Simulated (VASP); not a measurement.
# BaNi2As2: how cutoff and mesh change the relaxed cell

Aim: test the relaxed volume of BaNi2As2 against cutoff and mesh. The starting structure is a computed structure from the Materials Project. The first relaxation on each setting starts from this cell expanded by 3 % in volume.

Program: VASP 6.6.1. Level of theory: Kohn-Sham DFT with plane waves and PAW; PBEsol. Results are calculated unless marked as measured.

## (1) Starting point

It takes space group I4/mmm (No. 139, tetragonal). The conventional cell has a = 4.104 Å, b = 4.104 Å, c = 11.969 Å, α = 90.00°, β = 90.00°, γ = 90.00°. Nearest to Ba lie 10 As at 3.45 to 4.11 Å and 8 Ni at 3.63 Å and 4 Ba at 4.10 Å. Nearest to As lie 4 Ni at 2.34 Å and 5 Ba at 3.45 to 4.11 Å and 9 As at 3.67 to 4.10 Å. Nearest to Ni lie 4 As at 2.34 Å and 4 Ni at 2.90 Å and 4 Ba at 3.63 Å. Farther neighbours are not listed.

Structure file:

```cif
data_structure
_symmetry_space_group_name_H-M 'I4/mmm'
_symmetry_Int_Tables_number 139
_cell_length_a 4.1040
_cell_length_b 4.1040
_cell_length_c 11.9690
_cell_angle_alpha 90.000
_cell_angle_beta 90.000
_cell_angle_gamma 90.000
_cell_volume 201.60
loop_
_atom_site_label
_atom_site_type_symbol
_atom_site_symmetry_multiplicity
_atom_site_Wyckoff_symbol
_atom_site_fract_x
_atom_site_fract_y
_atom_site_fract_z
_atom_site_occupancy
Ba1 Ba 2 a 0.00000 0.00000 0.00000 1
As1 As 4 e 0.50000 0.50000 0.15624 1
Ni1 Ni 4 d 0.50000 0.00000 0.25000 1
```

## (2) Reference relaxation

This run starts from the cell of an earlier relaxation, which isn't shown; the restart sets up the plane waves anew.

File INCAR:

```
SYSTEM = BaNi2As2
PREC = Accurate
ENCUT = 450
EDIFF = 1E-06
NELM = 100
ISMEAR = 1
SIGMA = 0.15
LREAL = .FALSE.
ALGO = Normal
GGA = PS
NBANDS = 30
ISPIN = 2
MAGMOM = 0 0 0 1 1
LASPH = .TRUE.
LMAXMIX = 4
LORBIT = 11
LWAVE = .FALSE.
LCHARG = .FALSE.
KPAR = 8
IBRION = 2
NSW = 50
ISIF = 3
EDIFFG = -0.006
```

File POSCAR:

```
BaNi2As2
1.0
   -2.0425832120      2.0425832120      5.8333761405
    2.0425832120     -2.0425832120      5.8333761405
    2.0425832120      2.0425832120     -5.8333761405
Ba As Ni
1 2 2
Direct
    0.0000000000      0.0000000000      0.0000000000
    0.6533052717      0.6533052717      0.0000000000
    0.3466947283      0.3466947283      0.0000000000
    0.2500000000      0.7500000000      0.5000000000
    0.7500000000      0.2500000000      0.5000000000
```

File KPOINTS:

```
Automatic mesh
0
Gamma
10 10 10
0 0 0
```

PAW data sets: Ba_sv, As and Ni (PBE family, release 64).

Run with:

```bash
mpirun -np 8 vasp_std
```

The log of the run:

```text
[banner, memory and clock lines left out]
running    8 mpi-ranks, on    1 nodes
 distrk:  each k-point on    1 cores,    8 groups
 distr:  one band on    1 cores,    1 groups

 POSCAR found type information on POSCAR BaAsNi
 POSCAR found :  3 types and       5 ions
|                                                                             |
|           W    W    AA    RRRRR   N    N  II  N    N   GGGG   !!!           |
|           W    W   A  A   R    R  NN   N  II  NN   N  G    G  !!!           |
|           W    W  A    A  R    R  N N  N  II  N N  N  G       !!!           |
|           W WW W  AAAAAA  RRRRR   N  N N  II  N  N N  G  GGG   !            |
|           WW  WW  A    A  R   R   N   NN  II  N   NN  G    G                |
|           W    W  A    A  R    R  N    N  II  N    N   GGGG   !!!           |
|                                                                             |
|     For optimal performance we recommend to set                             |
|       NCORE = 2 up to number-of-cores-per-socket                            |
|     NCORE specifies how many cores store one orbital (NPAR=cpu/NCORE).      |
|     This setting can greatly improve the performance of VASP for DFT.       |
|     The default, NCORE=1 might be grossly inefficient on modern             |
|     multi-core architectures or massively parallel machines. Do your        |
|     Unfortunately you need to use the default for GW and RPA                |
|     calculations (for HF NCORE is supported but not extensively tested      |
|     yet).                                                                   |
|                                                                             |

|                                                                             |
|               ----> ADVICE to this user running VASP <----                  |
|                                                                             |
|     You enforced a specific xc type in the INCAR file but a different       |
|     [... a line on the potential file left out ...]
|     I HOPE YOU KNOW WHAT YOU ARE DOING!                                     |
|                                                                             |

 LDA part: xc-table for (Slater+PW92), standard interpolation
 POSCAR, INCAR and KPOINTS ok, starting setup
 FFT: planning ... GRIDC
 FFT: planning ... GRID_SOFT
 FFT: planning ... GRID
 WAVECAR not read
 entering main loop
       N       E                     dE             d eps       ncg     rms          rms(c)
DAV:   1     0.268728933458E+03    0.26873E+03   -0.15883E+04 12240   0.123E+03
DAV:   2    -0.763969528165E+01   -0.27637E+03   -0.26260E+03 12644   0.290E+02
DAV:   3    -0.308047963322E+02   -0.23165E+02   -0.22507E+02 14910   0.973E+01
DAV:   4    -0.315664093731E+02   -0.76161E+00   -0.75658E+00 16906   0.160E+01
DAV:   5    -0.315852636263E+02   -0.18854E-01   -0.18845E-01 15622   0.236E+00    0.213E+01
DAV:   6    -0.438304071327E+02   -0.12245E+02   -0.11488E+02 15098   0.145E+02    0.396E+01
DAV:   7    -0.291703511402E+02    0.14660E+02   -0.28087E+01 15230   0.841E+01    0.102E+01
DAV:   8    -0.279924269720E+02    0.11779E+01   -0.65094E+00 18578   0.324E+01    0.311E+00
DAV:   9    -0.280371681081E+02   -0.44741E-01   -0.97590E-01 15674   0.598E+00    0.142E+00
DAV:  10    -0.280431546192E+02   -0.59865E-02   -0.55651E-02 18124   0.217E+00    0.570E-01
DAV:  11    -0.280438370002E+02   -0.68238E-03   -0.63382E-03 17404   0.646E-01    0.263E-01
DAV:  12    -0.280435539698E+02    0.28303E-03   -0.14751E-03 16218   0.281E-01    0.928E-02
DAV:  13    -0.280436199877E+02   -0.66018E-04   -0.16545E-04 16886   0.134E-01    0.456E-02
DAV:  14    -0.280436238579E+02   -0.38702E-05   -0.20241E-05 16290   0.472E-02    0.261E-02
DAV:  15    -0.280436243254E+02   -0.46751E-06   -0.94776E-06 18178   0.243E-02
   1 F= -.28043624E+02 E0= -.28043449E+02  d E =-.280436E+02  mag=     0.0016
[...]
2 F= -.28043571E+02 E0= -.28043395E+02  d E =0.532110E-04  mag=    -0.0000
[...]
3 F= -.28043613E+02 E0= -.28043435E+02  d E =0.118066E-04  mag=     0.0000
[...]
4 F= -.28043620E+02 E0= -.28043442E+02  d E =0.434993E-05  mag=    -0.0000
[...]
5 F= -.28043623E+02 E0= -.28043445E+02  d E =0.156215E-05  mag=     0.0000
[...]
6 F= -.28043624E+02 E0= -.28043449E+02  d E =-.244272E-07  mag=    -0.0000
[...]
7 F= -.28043623E+02 E0= -.28043445E+02  d E =0.110704E-05  mag=     0.0000
 curvature:  -0.00 expect dE=-0.300E-06 dE for cont linesearch -0.269E-06
 ZBRENT: interpolating
 opt :   0.0171  next Energy=   -28.043625 (dE=-0.209E-06)
 bond charge predicted
       N       E                     dE             d eps       ncg     rms          rms(c)
DAV:   1    -0.280436232889E+02   -0.20037E-06   -0.22658E-07  6390   0.727E-03    0.129E-03
DAV:   2    -0.280436233638E+02   -0.74866E-07   -0.35964E-07  6384   0.926E-03
   8 F= -.28043623E+02 E0= -.28043447E+02  d E =0.961611E-06  mag=     0.0000
 curvature:  -0.00 expect dE=-0.238E-08 dE for cont linesearch -0.572E-09
 trial: gam= 0.00000 g(F)=  0.115E-05 g(S)=  0.166E-05 ort =-0.440E-05 (trialstep = 0.803E+00)
 search vector abs. value=  0.281E-05
 reached required accuracy - stopping structural energy minimisation
```

Run time: 4.3 min. Hardware: 8 MPI ranks of Intel Xeon 6975P-C (Granite Rapids), shared host; peak memory 5.5 GiB.

The logs omit lines about the potential files and the build; timing stands in the text.

From OUTCAR (step 2):

```text
ion  position               nearest neighbor table
   1  0.000  0.000  0.000-   2 3.40   2 3.40   2 3.40   3 3.40   2 3.40   3 3.40   3 3.40   3 3.40
                             4 3.56   4 3.56   5 3.56   5 3.56   5 3.56   4 3.56   4 3.56   5 3.56
   2  0.653  0.653  0.000-   4 2.33   5 2.33   4 2.33   5 2.33   1 3.40   1 3.40   1 3.40   1 3.40

  LATTYP: Found a body centered tetragonal cell.
 ALAT       =     4.0851664240
 C/A-ratio  =     2.8558817610

 Subroutine GETGRP returns: Found 16 space group operations
 (whereof 16 operations were pure point group operations)

The static configuration has the point symmetry D_4h.

 Found    102 irreducible k-points:

   k-points           NKPTS =    102   k-points in BZ     NKDIM =    102   number of bands    NBANDS=     30

   dimension x,y,z NGX =    48 NGY =   48 NGZ =   48
   dimension x,y,z NGXF=    96 NGYF=   96 NGZF=   96

   ENCUT  =  450.0 eV  33.07 Ry    5.75 a.u.  11.26 11.26 11.26*2*pi/ulx,y,z

   NELECT =      40.0000    total number of electrons

 k-points in reciprocal lattice and weights: Automatic mesh
   0.00000000  0.00000000  0.00000000       0.001
   0.10000000 -0.00000000  0.00000000       0.008
   0.20000000 -0.00000000  0.00000000       0.008
   0.30000000  0.00000000 -0.00000000       0.008
   0.40000000 -0.00000000  0.00000000       0.008
   0.50000000  0.00000000 -0.00000000       0.004
   0.10000000  0.10000000  0.00000000       0.008
   0.20000000  0.10000000  0.00000000       0.016
   0.30000000  0.10000000  0.00000000       0.016
[...]
-0.40000000 -0.40000000  0.40000000       0.002
   0.50000000  0.50000000  0.50000000       0.001

 average (electrostatic) potential at core
       1 -33.8757       2 -48.6806       3 -48.6806       4 -85.4633       5 -85.4633

 E-fermi :   5.7134

 spin component 1
 k-point     1 :       0.0000    0.0000    0.0000
  band No.  band energies     occupation
    ...
     15       4.1663      1.00000
     16       4.2144      1.00000
     17       4.4355      1.00000
     18       4.4355      1.00000
     19       4.7657      1.00000
     20       6.0612     -0.00251
     21       7.4272     -0.00000
     22       7.4272     -0.00000
     23       8.4421     -0.00000
     24       8.6372     -0.00000
    ...

 k-point     2 :       0.1000   -0.0000    0.0000
  band No.  band energies     occupation
    ...
     15       4.1272      1.00000
     16       4.2318      1.00000
     17       4.3470      1.00000
     18       4.3500      1.00000
     19       4.8950      1.00000
     20       5.9824     -0.01470
     21       7.2658     -0.00000
     22       7.2945     -0.00000
     23       8.2270     -0.00000
     24       8.9941      0.00000
    ...

 k-point     3 :       0.2000   -0.0000    0.0000
  band No.  band energies     occupation
    ...
     16       4.1688      1.00000
     17       4.1867      1.00000
     18       4.3062      1.00000
     19       5.1764      1.00000
     20       5.6803      0.68218
     21       6.9250     -0.00000
     22       7.4918     -0.00000
     23       7.9260     -0.00000
     24       9.2333      0.00000
     25       9.9727      0.00000
    ...

 k-point     4 :       0.3000    0.0000   -0.0000
  band No.  band energies     occupation
    ...
     16       4.0022      1.00000
     17       4.0634      1.00000
     18       4.3354      1.00000
     19       5.4784      1.02461
     20       5.5299      1.03546
     21       6.6257     -0.00000
     22       7.2982     -0.00000
     23       8.2497     -0.00000
     24       8.8898      0.00000
     25       9.7002      0.00000
    ...

 k-point     5 :       0.4000   -0.0000    0.0000
  band No.  band energies     occupation
    ...
     15       3.7439      1.00000
     16       3.7988      1.00000
     17       4.0421      1.00000
     18       4.2657      1.00000
     19       5.6511      0.82028
     20       5.8086      0.06501
     21       6.5394     -0.00000
     22       6.7931     -0.00000
     23       8.1742     -0.00000
     24       8.7264      0.00000
    ...

 k-point     6 :       0.5000    0.0000   -0.0000
  band No.  band energies     occupation
    ...
     14       3.6127      1.00000
     15       3.6306      1.00000
     16       3.7075      1.00000
     17       4.0677      1.00000
     18       4.1893      1.00000
     19       5.8757     -0.03167
     20       6.0984     -0.00086
     21       6.2306     -0.00001
     22       6.6069     -0.00000
     23       7.9791     -0.00000
    ...

  Total       -0.0090969     -0.0090969     -0.0025567      0.0000000     -0.0000000      0.0000000
  in kB       -0.1497120     -0.1497120     -0.0420778      0.0000000     -0.0000000      0.0000000
  external PRESSURE =      -0.1138339 kB  Pullay stress =       0.0000000 kB

  energy-cutoff  :      450.00
  volume of cell :       97.35
      direct lattice vectors                 reciprocal lattice vectors
    -2.042592376  2.042592376  5.833411608     0.000000000  0.244786971  0.085713136
     2.042592376 -2.042592376  5.833411608     0.244786971  0.000000000  0.085713136
     2.042592376  2.042592376 -5.833411608     0.244786971  0.244786971  0.000000000

 POSITION                                       TOTAL-FORCE (eV/Angst)
 -----------------------------------------------------------------------------------
      0.00000      0.00000      0.00000        -0.000000     -0.000000     -0.000000
      0.00000      0.00000      7.62200         0.000000      0.000000      0.003452
      0.00000      0.00000      4.04482         0.000000      0.000000     -0.003452
      2.04259     -0.00000      2.91671        -0.000000     -0.000000      0.000000
     -0.00000      2.04259      2.91671        -0.000000     -0.000000      0.000000
 -----------------------------------------------------------------------------------
    total drift:                                0.000000     -0.000000      0.000000

  FREE ENERGIE OF THE ION-ELECTRON SYSTEM (eV)
  ---------------------------------------------------
  free  energy   TOTEN  =       -28.0436233638 eV

  energy  without entropy=      -28.0430934471  energy(sigma->0) =      -28.04344672

 reached required accuracy - stopping structural energy minimisation

 total charge
# of ion       s       p       d       tot
------------------------------------------
    1        2.006   5.583   0.376   7.965
    2        1.219   1.536   0.069   2.825
    3        1.219   1.536   0.069   2.825
    4        0.459   0.487   8.447   9.394
    5        0.459   0.487   8.447   9.394
--------------------------------------------------
tot          5.363   9.629  17.410  32.402

 magnetization (x)
# of ion       s       p       d       tot
------------------------------------------
    1       -0.000  -0.000  -0.000  -0.000
    2        0.000   0.000   0.000   0.000
    3        0.000   0.000   0.000   0.000
    4        0.000  -0.000   0.000   0.000
    5        0.000  -0.000   0.000   0.000
--------------------------------------------------
tot          0.000   0.000   0.000   0.000

[... 1 further part left out ...]
```

CONTCAR:

```
BaNi2As2
   1.00000000000000
    -2.0425923758041660    2.0425923758041660    5.8334116082434750
     2.0425923758041660   -2.0425923758041660    5.8334116082434750
     2.0425923758041660    2.0425923758041660   -5.8334116082434750
  Ba              As              Ni
     1     2     2
Direct
     0.0000000000000000    0.0000000000000000    0.0000000000000000
     0.6533055463256906    0.6533055463256906    0.0000000000000000
     0.3466944536743093    0.3466944536743093    0.0000000000000000
     0.2500000000000000    0.7500000000000000    0.5000000000000000
     0.7500000000000000    0.2500000000000000    0.5000000000000000
```

The moments of the start collapse, so the state is non-magnetic; other starts or orders were not tried. The PAW data sets were made with PBE, which is usual practice but a small mismatch for other functionals. The run keeps the 16 symmetry operations of its start, so it cannot find a distortion of lower symmetry.

The reference relaxation ends at 19.470 Å³ an atom.

## (3) Relaxation with a cutoff of 270 eV

Against step 2 the input has ENCUT = 270. This run starts from the cell of an earlier relaxation, which isn't shown; the restart sets up the plane waves anew.

Changes to INCAR since step 2:

```diff
@@ -2,3 +2,3 @@
 PREC = Accurate
-ENCUT = 450
+ENCUT = 270
 EDIFF = 1E-06
```

File POSCAR:

```
BaNi2As2
1.0
   -2.0358686540      2.0358686540      5.8496612046
    2.0358686540     -2.0358686540      5.8496612046
    2.0358686540      2.0358686540     -5.8496612046
Ba As Ni
1 2 2
Direct
    0.0000000000      0.0000000000      0.0000000000
    0.6529924168      0.6529924168      0.0000000000
    0.3470075832      0.3470075832      0.0000000000
    0.2500000000      0.7500000000      0.5000000000
    0.7500000000      0.2500000000      0.5000000000
```

KPOINTS is that of step 2.

Run with:

```bash
mpirun -np 8 vasp_std
```

The log of the run:

```text
[banner, memory and clock lines left out]
running    8 mpi-ranks, on    1 nodes
[...]
[... a notice as in an earlier step ...]

 [... a notice as in an earlier step ...]

 LDA part: xc-table for (Slater+PW92), standard interpolation
 POSCAR, INCAR and KPOINTS ok, starting setup
[...]
entering main loop
       N       E                     dE             d eps       ncg     rms          rms(c)
DAV:   1     0.194764426866E+03    0.19476E+03   -0.11477E+04 12240   0.810E+02
DAV:   2    -0.175265247167E+02   -0.21229E+03   -0.20209E+03 13186   0.228E+02
DAV:   3    -0.312736738177E+02   -0.13747E+02   -0.13489E+02 15094   0.664E+01
DAV:   4    -0.316176151865E+02   -0.34394E+00   -0.34278E+00 17014   0.103E+01
[...]
DAV:  13    -0.280460592444E+02   -0.62459E-04   -0.17140E-04 15776   0.132E-01    0.426E-02
DAV:  14    -0.280460665114E+02   -0.72671E-05   -0.22688E-05 15860   0.483E-02    0.233E-02
DAV:  15    -0.280460668936E+02   -0.38216E-06   -0.83884E-06 17810   0.217E-02
   1 F= -.28046067E+02 E0= -.28045826E+02  d E =-.280461E+02  mag=     0.0015
[... from here on, the cycles between the ionic steps are left out ...]
   2 F= -.28046724E+02 E0= -.28046480E+02  d E =-.656825E-03  mag=    -0.0000
   3 F= -.28046835E+02 E0= -.28046591E+02  d E =-.768093E-03  mag=    -0.0000
   4 F= -.28046838E+02 E0= -.28046594E+02  d E =-.771100E-03  mag=    -0.0000
   5 F= -.28046826E+02 E0= -.28046582E+02  d E =-.759078E-03  mag=     0.0000
   6 F= -.28046837E+02 E0= -.28046592E+02  d E =-.769660E-03  mag=     0.0000
   7 F= -.28047055E+02 E0= -.28046802E+02  d E =-.218524E-03  mag=    -0.0000
   8 F= -.28047240E+02 E0= -.28046972E+02  d E =-.403511E-03  mag=    -0.0000
   9 F= -.28047241E+02 E0= -.28046974E+02  d E =-.404669E-03  mag=     0.0000
  10 F= -.28047198E+02 E0= -.28046937E+02  d E =-.361231E-03  mag=    -0.0000
  11 F= -.28047240E+02 E0= -.28046974E+02  d E =-.403500E-03  mag=     0.0000
  12 F= -.28047241E+02 E0= -.28046974E+02  d E =-.404725E-03  mag=    -0.0000
[...]
reached required accuracy - stopping structural energy minimisation
```

Wall time 3.1 min (8 MPI ranks); peak memory 3.4 GiB.

Parts of OUTCAR (step 3):

```text
  Total        0.0182764      0.0182764     -0.0279128      0.0000000     -0.0000000      0.0000000
  in kB        0.3040262      0.3040262     -0.4643281      0.0000000     -0.0000000      0.0000000
  external PRESSURE =       0.0479081 kB  Pullay stress =       0.0000000 kB

 POSITION                                       TOTAL-FORCE (eV/Angst)
 -----------------------------------------------------------------------------------
      0.00000      0.00000      0.00000         0.000000      0.000000      0.000000
      0.00000      0.00000      7.59117        -0.000000     -0.000000      0.004096
      0.00000      0.00000      4.04231         0.000000      0.000000     -0.004096
      2.03458     -0.00000      2.90837         0.000000      0.000000      0.000000
     -0.00000      2.03458      2.90837         0.000000      0.000000      0.000000
 -----------------------------------------------------------------------------------
    total drift:                               -0.000000      0.000000     -0.000000

  FREE ENERGIE OF THE ION-ELECTRON SYSTEM (eV)
  ---------------------------------------------------
  free  energy   TOTEN  =       -28.0472412783 eV

  energy  without entropy=      -28.0464398464  energy(sigma->0) =      -28.04697413

 magnetization (x)
# of ion       s       p       d       tot
------------------------------------------
    1        0.000   0.000  -0.000   0.000
    2        0.000   0.000   0.000   0.000
    3        0.000   0.000   0.000   0.000
    4       -0.000  -0.000  -0.000  -0.000
    5       -0.000  -0.000  -0.000  -0.000
--------------------------------------------------
tot          0.000  -0.000  -0.000  -0.000

[... 2 parts as in an earlier step ...]

[... 2 further parts left out ...]
[key lines of the parts left out:]
E-fermi :   5.8037
```

Logs of long relaxations may skip ionic steps without a mark.

With a cutoff of 270 eV the cell ends at 19.263 Å³ an atom, -1.07 % from the reference.

(Part 1 of 2 ends here.)

[Lines on the potential files, build, host, timing and source positions are cut from VASP's logs without a mark.]

[Logs are printed without paths, hosts, clocks, repeated set-up lines and the standing remarks that a program may print on its own settings, such as how far it seeks lower states.]

[Hosts, paths, dates, database ids (printed as entryN), source tags and the programs' standing remarks are cut or masked in the printed files.]
